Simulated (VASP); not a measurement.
# NiPt (R-3m) in VASP: notebook

Runs on NiPt. Level: PBEsol. Tasks: single point.

Everything below comes from runs of VASP 6.6.1. Logs are shortened: lines on timing, memory, paths and dates and some standing lists are left out, and cuts for length are marked.

## Step 1: The cell of the first run

The structure is trigonal, space group R-3m (No. 166). The conventional cell has a = 2.707 Å, b = 2.707 Å, c = 12.689 Å, α = 90.00°, β = 90.00°, γ = 120.00°. Within 3.5 Å of Ni (site symmetry -3m) lie 6 Pt at 2.63 Å and 6 Ni at 2.71 Å. Within 3.5 Å of Pt (site symmetry -3m) lie 6 Ni at 2.63 Å and 6 Pt at 2.71 Å.

## Step 2: Single point, PBEsol, collinear spin, ferromagnetic start

Contents of INCAR:

```
SYSTEM = NiPt
PREC = Accurate
ENCUT = 520
EDIFF = 1E-6
ISMEAR = 0
SIGMA = 0.1
LREAL = .False.
LASPH = .True.
NELM = 150
ALGO = Fast
ISIF = 2
LWAVE = .False.
LCHARG = .True.
ISPIN = 2
MAGMOM = 3.5 0
LORBIT = 11
LMAXMIX = 4
GGA = PS
LELF = .True.
LVHAR = .True.
NBANDS = 21
```

Contents of KPOINTS:

```
regular mesh
0
Gamma
  18 18 18
  0 0 0
```

Contents of POSCAR:

```
NiPt
1.0
    1.3535998424      0.7815012334      4.2296453483
   -1.3535998424      0.7815012334      4.2296453483
    0.0000000000     -1.5630024668      4.2296453483
Ni Pt
1 1
Direct
    0.0000000000      0.0000000000      0.0000000000
    0.5000000000      0.5000000000      0.5000000000
```

Potentials or basis: VASP PAW PBE potentials, release 64 (Ni, Pt).

Run with:

```console
$ cat potpaw_PBE.64/Ni/POTCAR potpaw_PBE.64/Pt/POTCAR > POTCAR
$ mpirun -np 1 vasp_std > vasp.out
```

OUTCAR:

```text
SYSTEM = NiPt
   PREC = Accurate
   ENCUT = 520
   EDIFF = 1E-6
   ISMEAR = 0
   LREAL = .False.
   LASPH = .True.
   NELM = 150
   ISIF = 2
   ISPIN = 2
   LORBIT = 11
   GGA = PS

 ion  position               nearest neighbor table
   1  0.000  0.000  0.000-   2 2.63   2 2.63   2 2.63   2 2.63   2 2.63   2 2.63
   2  0.500  0.500  0.500-   1 2.63   1 2.63   1 2.63   1 2.63   1 2.63   1 2.63

  LATTYP: Found a trigonal (rhomboedric) cell.
 ALAT       =     4.5091990956
 COS(alpha) =     0.8197763573

  Lattice vectors:

 A1 = (   1.3535998424,   0.7815012334,   4.2296453483)
 A2 = (  -1.3535998424,   0.7815012334,   4.2296453483)
 A3 = (   0.0000000000,  -1.5630024668,   4.2296453483)

Analysis of symmetry for initial positions (statically):
=====================================================================
 Subroutine PRICEL returns:
 Original cell was already a primitive cell.

 Routine SETGRP: Setting up the symmetry group for a
 trigonal (rhombohedral) supercell.

 Subroutine GETGRP returns: Found 12 space group operations
 (whereof 12 operations were pure point group operations)
 out of a pool of 12 trial point group operations.

The static configuration has the point symmetry D_3d.

Analysis of symmetry for dynamics (positions and initial velocities):
=====================================================================
 Subroutine PRICEL returns:
 Original cell was already a primitive cell.

 Routine SETGRP: Setting up the symmetry group for a
 trigonal (rhombohedral) supercell.

 Subroutine GETGRP returns: Found 12 space group operations
 (whereof 12 operations were pure point group operations)
 out of a pool of 12 trial point group operations.

The dynamic configuration has the point symmetry D_3d.

Analysis of structural, dynamic, and magnetic symmetry:
=====================================================================
 Subroutine PRICEL returns:
 Original cell was already a primitive cell.

 Routine SETGRP: Setting up the symmetry group for a
 trigonal (rhombohedral) supercell.

 Subroutine GETGRP returns: Found 12 space group operations
 (whereof 12 operations were pure point group operations)
 out of a pool of 12 trial point group operations.

The overall configuration has the point symmetry D_3d.

 Subroutine INISYM returns: Found 12 space group operations
 (whereof 12 operations are pure point group operations),
 and found     1 'primitive' translations

----------------------------------------------------------------------------------------

                                     Primitive cell

  volume of cell :      26.8457

  direct lattice vectors                    reciprocal lattice vectors
     1.353599842  0.781501233  4.229645348     0.369385386  0.213264752  0.078808814
    -1.353599842  0.781501233  4.229645348    -0.369385386  0.213264752  0.078808814
     0.000000000 -1.563002467  4.229645348     0.000000000 -0.426529504  0.078808814

  length of vectors
     4.509199096  4.509199096  4.509199096     0.433749060  0.433749060  0.433749060

  position of ions in fractional coordinates (direct lattice)
     0.000000000  0.000000000  0.000000000
     0.500000000  0.500000000  0.500000000

  ion indices of the primitive-cell ions
   primitive index   ion index
                 1           1
                 2           2

----------------------------------------------------------------------------------------

 KPOINTS: regular mesh

Automatic generation of k-mesh.
 Grid dimensions read from file:
 generate k-points for:   18   18   18

 Generating k-lattice:

  Cartesian coordinates                     Fractional coordinates (reciprocal lattice)
     0.020521410  0.011848042  0.004378267     0.055555556  0.000000000  0.000000000
    -0.020521410  0.011848042  0.004378267     0.000000000  0.055555556  0.000000000
     0.000000000 -0.023696084  0.004378267     0.000000000  0.000000000  0.055555556

  Length of vectors
     0.024097170  0.024097170  0.024097170

  Shift w.r.t. Gamma in fractional coordinates (k-lattice)
     0.000000000  0.000000000  0.000000000

 Subroutine IBZKPT returns following result:
 ===========================================

 Found    580 irreducible k-points:

 Following reciprocal coordinates:
            Coordinates               Weight
  0.000000  0.000000  0.000000      1.000000
  0.055556 -0.000000  0.000000      6.000000
  0.111111 -0.000000  0.000000      6.000000
  0.166667 -0.000000  0.000000      6.000000
  0.222222 -0.000000  0.000000      6.000000
  0.277778 -0.000000  0.000000      6.000000
[... 16 lines left out ...]
 -0.277778  0.055556 -0.000000     12.000000
 -0.222222  0.055556 -0.000000     12.000000
 [... further k-points ...]
   k-points           NKPTS =    580   k-points in BZ     NKDIM =    580   number of bands    NBANDS=     21
   number of dos      NEDOS =    301   number of ions     NIONS =      2
   total plane-waves  NPLWV =  46656
   dimension x,y,z NGX =    36 NGY =   36 NGZ =   36
   dimension x,y,z NGXF=    72 NGYF=   72 NGZF=   72
   ions per type =               1   1
   NGX,Y,Z   is equivalent  to a cutoff of  13.27, 13.27, 13.27 a.u.
   NGXF,Y,Z  is equivalent  to a cutoff of  26.55, 26.55, 26.55 a.u.
 SYSTEM =  NiPt
   PREC   = accura    normal or accurate (medium, high low for compatibility)
   ISTART =      0    job   : 0-new  1-cont  2-samecut
   ICHARG =      2    charge: 1-file 2-atom 10-const
   ISPIN  =      2    spin polarized calculation?
   LNONCOLLINEAR =      F non collinear calculations
   LSORBIT =      F    spin-orbit coupling
   LASPH  =      T    aspherical Exc in radial PAW
   ENCUT  =  520.0 eV  38.22 Ry    6.18 a.u.   8.38  8.38  8.38*2*pi/ulx,y,z
   NELM   =    150;   NELMIN=  2; NELMDL= -5     # of ELM steps
   EDIFF  = 0.1E-05   stopping-criterion for ELM
   LREAL  =      F    real-space projection
   EDIFFG = 0.1E-04   stopping-criterion for IOM
   NSW    =      0    number of steps for IOM
   IBRION =     -1    ionic relax: 0-MD 1-quasi-New 2-CG
   NFREE  =      0    steps in history (QN), initial steepest desc. (CG)
   ISIF   =      2    stress and relaxation
   ISYM   =      2    0-nonsym 1-usesym 2-fastsym
   POTIM  = 0.5000    time-step for ionic-motion
   TEBEG  =    0.0;   TEEND  =   0.0 temperature during run
   PSTRESS=    0.0 pullay stress
   NELECT =      20.0000    total number of electrons
   NUPDOWN=      -1.0000    fix difference up-down
   EMIN   =  10.00;   EMAX   =-10.00  energy-range for DOS
   EFERMI =   0.00;   METHOD = LEGACY
   ISMEAR =     0;   SIGMA  =   0.10  broadening in eV -4-tet -1-fermi 0-gaus
   EFERMI_NEDOS =   21; number of points for ismear=-14 and -15
   IALGO  =     68    algorithm
   IMIX   =      4    mixing-type and parameters
     AMIX     =   0.40;   BMIX     =  1.00
     AMIX_MAG =   1.60;   BMIX_MAG =  1.00
  volume/ion in A,a.u.               =      13.42        90.58
  Fermi-wavevector in a.u.,A,eV,Ry     =   1.484088  2.804520 29.967082  2.202518
  Thomas-Fermi vector in A             =   2.597669
   LORBIT       =     11    0 simple, 1 ext, 2 COOP (PROOUT), +10 PAW based schemes
   GGA     = PS    functional components
   LHFCALC =     F    Hartree Fock is set to
   AEXX    =    0.0000 exact exchange contribution
   IVDW    =     0    specifies the selected vdW correction
   LEPSILON=     F    determine dielectric tensor
   LRPA    =     F    only Hartree local field effects (RPA)
 spin polarized calculation
 RMM-DIIS sequential band-by-band and
 Gauss-broadening in eV      SIGMA  =   0.10
  energy-cutoff  :      520.00
  volume of cell :       26.85
 maximum number of plane-waves:       735
 NGX is ok and might be reduce to    36
   NGX = 17   NGY = 17   NGZ = 17

 number of electron      19.9999997 magnetization       1.0352084

 Free energy of the ion-electron system (eV)
  ---------------------------------------------------
  ext. energy  EPLUGINS =         0.00000000
  ---------------------------------------------------
  free energy    TOTEN  =       -13.18220114 eV

  energy without entropy =      -13.16613372  energy(sigma->0) =      -13.17416743

 E-fermi :   9.8698     XC(G=0): -13.3244

 val. band max:        9.8693476860   @ k =  -0.2222   0.5000   0.1667
 cond. band min:       9.8699175770   @ k =   0.5000   0.3333   0.0000
 fundamental gap:      0.0005698910
 Fermi energy:         9.8697835113

 spin component 1

 k-point     1 :       0.0000    0.0000    0.0000
  band No.  band energies     occupation
      1       0.0919      1.00000
      2       3.4715      1.00000
      3       5.9409      1.00000
      4       5.9409      1.00000
      5       7.1931      1.00000
      6       7.1931      1.00000
[... 13 lines left out ...]
     20      34.4259      0.00000
     21      34.9697      0.00000

 k-point     2 :       0.0556   -0.0000    0.0000
  band No.  band energies     occupation
      1       0.2092      1.00000
      2       3.5488      1.00000
      3       5.8761      1.00000
      4       6.0250      1.00000
      5       7.1122      1.00000
      6       7.2107      1.00000
[... 13 lines left out ...]
     20      33.8472      0.00000
     21      35.1968      0.00000

 k-point     3 :       0.1111   -0.0000    0.0000
  band No.  band energies     occupation
      1       0.5525      1.00000
      2       3.7706      1.00000
      3       5.7045      1.00000
      4       6.2693      1.00000
      5       6.8488      1.00000
      6       7.2629      1.00000
[... 13 lines left out ...]
     20      33.5250      0.00000
     21      35.7439      0.00000
[... 457 lines left out ...]
 k-point    23 :      -0.2778    0.0556   -0.0000
  band No.  band energies     occupation
      1       2.8064      1.00000
      2       4.5160      1.00000
      3       5.2103      1.00000
      4       5.9882      1.00000
      5       7.1560      1.00000
      6       7.1977      1.00000
[... 13 lines left out ...]
     20      32.1893      0.00000
     21      36.5360      0.00000

 k-point    24 :      -0.2222    0.0556   -0.0000
  band No.  band energies     occupation
      1       2.1743      1.00000
      2       4.4812      1.00000
      3       5.4711      1.00000
      4       5.6503      1.00000
      5       7.1247      1.00000
      6       7.3533      1.00000
[... 13 lines left out ...]
     20      33.0853      0.00000
     21      36.3767      0.00000

 [... further k-points ...]

 spin component 2

 k-point     1 :       0.0000    0.0000    0.0000
  band No.  band energies     occupation
      1       0.1216      1.00000
      2       3.6246      1.00000
      3       6.1358      1.00000
      4       6.1358      1.00000
      5       7.7456      1.00000
      6       7.7456      1.00000
[... 13 lines left out ...]
     20      34.3713      0.00000
     21      35.0510      0.00000

 k-point     2 :       0.0556   -0.0000    0.0000
  band No.  band energies     occupation
      1       0.2387      1.00000
      2       3.7030      1.00000
      3       6.0678      1.00000
      4       6.2230      1.00000
      5       7.5987      1.00000
      6       7.7545      1.00000
[... 13 lines left out ...]
     20      33.8499      0.00000
     21      35.2776      0.00000

 k-point     3 :       0.1111   -0.0000    0.0000
  band No.  band energies     occupation
      1       0.5816      1.00000
      2       3.9280      1.00000
      3       5.8894      1.00000
      4       6.4787      1.00000
      5       7.1815      1.00000
      6       7.7789      1.00000
[... 13 lines left out ...]
     20      33.5449      0.00000
     21      35.8209      0.00000
[... 457 lines left out ...]
 k-point    23 :      -0.2778    0.0556   -0.0000
  band No.  band energies     occupation
      1       2.8632      1.00000
      2       4.6479      1.00000
      3       5.3568      1.00000
      4       6.2235      1.00000
      5       7.5707      1.00000
      6       7.9393      1.00000
[... 13 lines left out ...]
     20      32.2468      0.00000
     21      36.6421      0.00000

 k-point    24 :      -0.2222    0.0556   -0.0000
  band No.  band energies     occupation
      1       2.2113      1.00000
      2       4.6337      1.00000
      3       5.6477      1.00000
      4       5.8256      1.00000
      5       7.5452      1.00000
      6       7.9763      1.00000
[... 13 lines left out ...]
     20      33.1137      0.00000
     21      36.3926      0.00000

 [... further k-points ...]

------------------------ aborting loop because EDIFF is reached ----------------------------------------

  FORCE on cell =-STRESS in cart. coord.  units (eV):
  Direction    XX          YY          ZZ          XY          YZ          ZX
  --------------------------------------------------------------------------------------
  -------------------------------------------------------------------------------------
  Total       -1.2317410     -1.2317410     -1.1929229      0.0000000      0.0000000     -0.0000000
  in kB      -73.5114190    -73.5114190    -71.1947205      0.0000000      0.0000000     -0.0000000
  external PRESSURE =     -72.7391862 kB  Pullay stress =       0.0000000 kB

 VOLUME and BASIS-vectors are now :
 -----------------------------------------------------------------------------
  energy-cutoff  :      520.00
  volume of cell :       26.85
      direct lattice vectors                 reciprocal lattice vectors
     1.353599842  0.781501233  4.229645348     0.369385386  0.213264752  0.078808814
    -1.353599842  0.781501233  4.229645348    -0.369385386  0.213264752  0.078808814
     0.000000000 -1.563002467  4.229645348     0.000000000 -0.426529504  0.078808814

 POSITION                                       TOTAL-FORCE (eV/Angst)
 -----------------------------------------------------------------------------------
      0.00000      0.00000      0.00000        -0.000000      0.000000     -0.000000
      0.00000      0.00000      6.34447         0.000000      0.000000      0.000000
 -----------------------------------------------------------------------------------
    total drift:                                0.000000      0.000000      0.000000

  FREE ENERGIE OF THE ION-ELECTRON SYSTEM (eV)
  ---------------------------------------------------
  free  energy   TOTEN  =       -13.1822011354 eV

  energy  without entropy=      -13.1661337155  energy(sigma->0) =      -13.17416743

 total charge

# of ion       s       p       d       tot
------------------------------------------
    1        0.426   0.423   8.302   9.151
    2        0.693   0.664   8.027   9.385
--------------------------------------------------
tot          1.120   1.087  16.330  18.536

 magnetization (x)

# of ion       s       p       d       tot
------------------------------------------
    1       -0.004  -0.012   0.810   0.794
    2       -0.001  -0.015   0.272   0.256
--------------------------------------------------
tot         -0.005  -0.027   1.082   1.050
```

Run time: 58 min. Hardware: 1 thread of Intel Xeon 8259CL, shared host; peak memory 0.66 GiB.

What came out:

- Free energy: -13.1822 eV
- Pressure: -7.3 GPa
- Net moment: 1.04 μB per cell
- Site moments: Ni +0.79; Pt +0.26 μB
- Valence electrons inside the program's atomic spheres: Ni 9.15; Pt 9.38

Stress tensor (GPa, compression positive):
```
-7.35  0.00  0.00
 0.00 -7.35  0.00
 0.00  0.00 -7.12
```

Caveat: the cell stands under tension; the PAW data sets were made with another functional, which shifts forces and pressure a little; spin-orbit coupling is left out, which moves the levels of the heavy elements.

[end of part 1 of 2]
